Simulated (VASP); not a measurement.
# Li2MnF4 (Cmcm) in VASP: further runs, part 2 of 2

VASP 6.6.1.

**3. Electric field gradients, LDA+U, collinear spin, ferromagnetic start**

Contents of INCAR:

```
SYSTEM = Li2MnF4
PREC = Accurate
ENCUT = 520
EDIFF = 1E-8
ISMEAR = -1
SIGMA = 0.02
LREAL = .False.
LASPH = .True.
NELM = 150
ALGO = Normal
ISIF = 2
LWAVE = .False.
LCHARG = .False.
ISPIN = 2
MAGMOM = 4.2 4.2 0 0 0 0 0 0 0 0 0 0 0 0
LORBIT = 11
LMAXMIX = 4
LDAU = .True.
LDAUTYPE = 2
LDAUL = 2 -1 -1
LDAUU = 5 0 0
LDAUJ = 0 0 0
LDAUPRINT = 1
LEFG = .True.
NBANDS = 64
KPAR = 4
```

Contents of KPOINTS:

```
Automatic mesh
0
Gamma
  8 8 3
  0 0 0
```

Contents of POSCAR:

```
Li2MnF4
1.0
    1.4881830000     -4.8286630000      0.0000000000
    1.4881830000      4.8286630000      0.0000000000
    0.0000000000      0.0000000000      9.9017230000
Mn F Li
2 8 4
Direct
    0.1202448395      0.8797551605      0.7500000000
    0.8797551605      0.1202448395      0.2500000000
    0.2790404526      0.7209595474      0.3816877054
    0.2790404526      0.7209595474      0.1183122946
    0.4629625562      0.5370374438      0.7500000000
    0.7209595474      0.2790404526      0.8816877054
    0.7209595474      0.2790404526      0.6183122946
    0.5370374438      0.4629625562      0.2500000000
    0.0000000000      0.0000000000      0.5000000000
    0.0000000000      0.0000000000      0.0000000000
    0.3761992854      0.6238007146      0.9392430898
    0.3761992854      0.6238007146      0.5607569102
    0.6238007146      0.3761992854      0.0607569102
    0.6238007146      0.3761992854      0.4392430898
```

Potentials or basis: VASP PAW LDA potentials, release 64 (Mn_pv, F, Li_sv).

Run with:

```bash
cat potpaw_LDA.64/Mn_pv/POTCAR potpaw_LDA.64/F/POTCAR potpaw_LDA.64/Li_sv/POTCAR > POTCAR
mpirun -np 4 vasp_std > vasp.out
```

OUTCAR:

```text
SYSTEM = Li2MnF4
   PREC = Accurate
   ENCUT = 520
   EDIFF = 1E-8
   ISMEAR = -1
   LREAL = .False.
   LASPH = .True.
   NELM = 150
   ISIF = 2
   ISPIN = 2
   LORBIT = 11

 ion  position               nearest neighbor table
   1  0.120  0.880  0.750-   5 2.13   5 2.13   6 2.20   6 2.20   7 2.20   7 2.20
   2  0.880  0.120  0.250-   8 2.13   8 2.13   4 2.20   3 2.20   3 2.20   4 2.20
   3  0.279  0.721  0.382-  12 2.01  14 2.19  14 2.19   2 2.20   2 2.20
   4  0.279  0.721  0.118-  11 2.01  13 2.19  13 2.19   2 2.20   2 2.20
   5  0.463  0.537  0.750-  11 2.05  12 2.05   1 2.13   1 2.13
   6  0.721  0.279  0.882-  13 2.01  11 2.19  11 2.19   1 2.20   1 2.20
   7  0.721  0.279  0.618-  14 2.01  12 2.19  12 2.19   1 2.20   1 2.20
   8  0.537  0.463  0.250-  13 2.05  14 2.05   2 2.13   2 2.13
   9  0.000  0.000  0.500-  14 2.00  12 2.00  14 2.00  12 2.00
  10  0.000  0.000  0.000-  13 2.00  11 2.00  13 2.00  11 2.00
  11  0.376  0.624  0.939-  10 2.00  10 2.00   4 2.01   5 2.05   6 2.19   6 2.19
  12  0.376  0.624  0.561-   9 2.00   9 2.00   3 2.01   5 2.05   7 2.19   7 2.19
  13  0.624  0.376  0.061-  10 2.00  10 2.00   6 2.01   8 2.05   4 2.19   4 2.19
  14  0.624  0.376  0.439-   9 2.00   9 2.00   7 2.01   8 2.05   3 2.19   3 2.19

[... 3404 lines left out ...]
    1        0.166   6.140   4.936  11.243
    2        0.166   6.140   4.936  11.243
    3        1.723   4.348   0.000   6.071
    4        1.723   4.348   0.000   6.071
    5        1.724   4.351   0.000   6.075
    6        1.723   4.348   0.000   6.071
    7        1.723   4.348   0.000   6.071
    8        1.724   4.351   0.000   6.075
    9        1.721   4.354   0.000   6.074
   10        1.721   4.354   0.000   6.074
   11        2.011   0.057   0.000   2.067
   12        2.011   0.057   0.000   2.067
   13        2.011   0.057   0.000   2.067
   14        2.011   0.057   0.000   2.067
--------------------------------------------------
tot         22.158  47.307   9.873  79.338

 magnetization (x)

# of ion       s       p       d       tot
------------------------------------------
    1        0.018   0.016   4.636   4.670
    2        0.018   0.016   4.636   4.670
    3        0.003   0.030   0.000   0.033
    4        0.003   0.030   0.000   0.033
    5        0.003   0.037   0.000   0.040
    6        0.003   0.030   0.000   0.033
    7        0.003   0.030   0.000   0.033
    8        0.003   0.037   0.000   0.040
    9        0.001   0.009   0.000   0.010
   10        0.001   0.009   0.000   0.010
   11        0.000   0.000   0.000   0.000
   12        0.000   0.000   0.000   0.000
   13        0.000   0.000   0.000   0.000
   14        0.000   0.000   0.000   0.000
--------------------------------------------------
tot          0.057   0.245   9.272   9.574
```

OSZICAR:

```text
N       E                     dE             d eps       ncg     rms          rms(c)
DAV:   1     0.111828543624E+04    0.11183E+04   -0.48958E+04 10816   0.165E+03
[... 11 lines left out ...]
DAV:  13    -0.808653368046E+02    0.65445E-04   -0.26279E-04 14648   0.132E-01    0.367E-02
DAV:  14    -0.808654126231E+02   -0.75819E-04   -0.85349E-05 14384   0.645E-02    0.180E-02
DAV:  15    -0.808654106623E+02    0.19607E-05   -0.15144E-05 14440   0.197E-02    0.988E-03
DAV:  16    -0.808654106350E+02    0.27341E-07   -0.49736E-06 13200   0.105E-02    0.968E-03
DAV:  17    -0.808654104433E+02    0.19168E-06   -0.74937E-07 13872   0.555E-03    0.259E-03
DAV:  18    -0.808654104120E+02    0.31285E-07   -0.42529E-07 13328   0.443E-03    0.885E-04
DAV:  19    -0.808654104112E+02    0.84037E-09   -0.52922E-08 12000   0.112E-03
   1 F= -.80865410E+02 E0= -.80865410E+02  d E =-.355084E-11  mag=    10.0000
```

Wall time 7.3 min (4 MPI ranks of Intel Xeon Platinum 8259CL at 2.50GHz (Skylake/Cascade Lake), shared host); peak memory 0.66 GiB.

Results:

| Quantity | Value |
| --- | --- |
| Free energy | -80.8654 eV |
| Largest force | 0.174 eV/Å |
| Band gap on the k mesh | 4.57 eV (least direct gap 4.65 eV) |
| Net moment | 10.00 μB per cell |
| Site moments | Mn +4.67; F +0.03, +0.04, +0.01 (each value once); Li +0.00 μB |
| Largest electric field gradient by atom | Mn -30.3; F -41.8, -23.4, -8.3 (each value once); Li +0.5 V/Å² |
| Valence electrons inside the program's atomic spheres | Mn 11.24; F 6.07, 6.08 (each value once); Li 2.07 |

Forces on the atoms (eV/Å):
```
Mn   0.000 -0.002  0.000
Mn   0.000  0.002  0.000
F    0.000 -0.109 -0.067
F    0.000 -0.109  0.067
F    0.000 -0.174  0.000
F    0.000  0.109 -0.067
F    0.000  0.109  0.067
F    0.000  0.174  0.000
F    0.000  0.000  0.000
F    0.000  0.000  0.000
Li   0.000 -0.014  0.030
Li   0.000 -0.014 -0.030
Li   0.000  0.014 -0.030
Li   0.000  0.014  0.030
```

Levels at points of the mesh, in eV from the valence-band top:
Spin up:
| k point | band 50 | band 51 | band 52 | band 53 | band 54 | band 55 |
| --- | --- | --- | --- | --- | --- | --- |
| (0.00, 0.00, 0.00) | -0.46 | -0.13 | -0.08 | 4.57 | 5.86 | 7.93 |
| (0.50, 0.00, 0.00) | -0.27 | -0.07 | -0.02 | 8.73 | 9.12 | 9.20 |
| (0.50, 0.50, 0.00) | -0.45 | -0.07 | -0.02 | 6.25 | 6.31 | 7.87 |
Spin down:
```
           k point  band 38  band 39  band 40  band 41  band 42  band 43  band 44  band 45  band 46  band 47
(0.00, 0.00, 0.00)    -1.62    -1.53    -1.44    -1.37    -1.18     5.07     5.73     5.94     6.31     6.41
(0.50, 0.00, 0.00)    -1.85    -1.76    -1.68    -1.60    -1.55     6.28     6.43     6.48     6.74     6.76
(0.50, 0.50, 0.00)    -1.58    -1.54    -1.53    -1.50    -1.29     5.36     5.62     6.30     6.46     6.49
```

Electric field gradients, principal values (V/Å²):
| atom | least | middle | greatest (by size) |
| --- | --- | --- | --- |
| 1 Mn | 2.276 | 27.985 | -30.261 |
| 2 Mn | 2.276 | 27.985 | -30.261 |
| 3 F | 17.312 | 24.510 | -41.822 |
| 4 F | 17.312 | 24.510 | -41.822 |
| 5 F | 4.120 | 19.329 | -23.449 |
| 6 F | 17.312 | 24.510 | -41.822 |
| 7 F | 17.312 | 24.510 | -41.822 |
| 8 F | 4.120 | 19.329 | -23.449 |
| 9 F | 2.229 | 6.068 | -8.297 |
| 10 F | 2.229 | 6.068 | -8.297 |
| 11 Li | -0.235 | -0.283 | 0.518 |
| 12 Li | -0.235 | -0.283 | 0.518 |
| 13 Li | -0.235 | -0.283 | 0.518 |
| 14 Li | -0.235 | -0.283 | 0.518 |

Eigenvalues of the final occupation matrices:
```tsv
site	spin	trace	eigenvalues
site 1 d	1	4.80	0.95 0.95 0.96 0.97 0.98
site 1 d	2	0.15	0.02 0.02 0.02 0.04 0.05
site 2 d	1	4.80	0.95 0.95 0.96 0.97 0.98
site 2 d	2	0.15	0.02 0.02 0.02 0.04 0.05
```

Caveat: without QUAD_EFG the Cq values of the log hold for a quadrupole moment of 1 mb, not for the nuclei; the run started ferromagnetic, and an antiferromagnetic order may lie lower in energy.
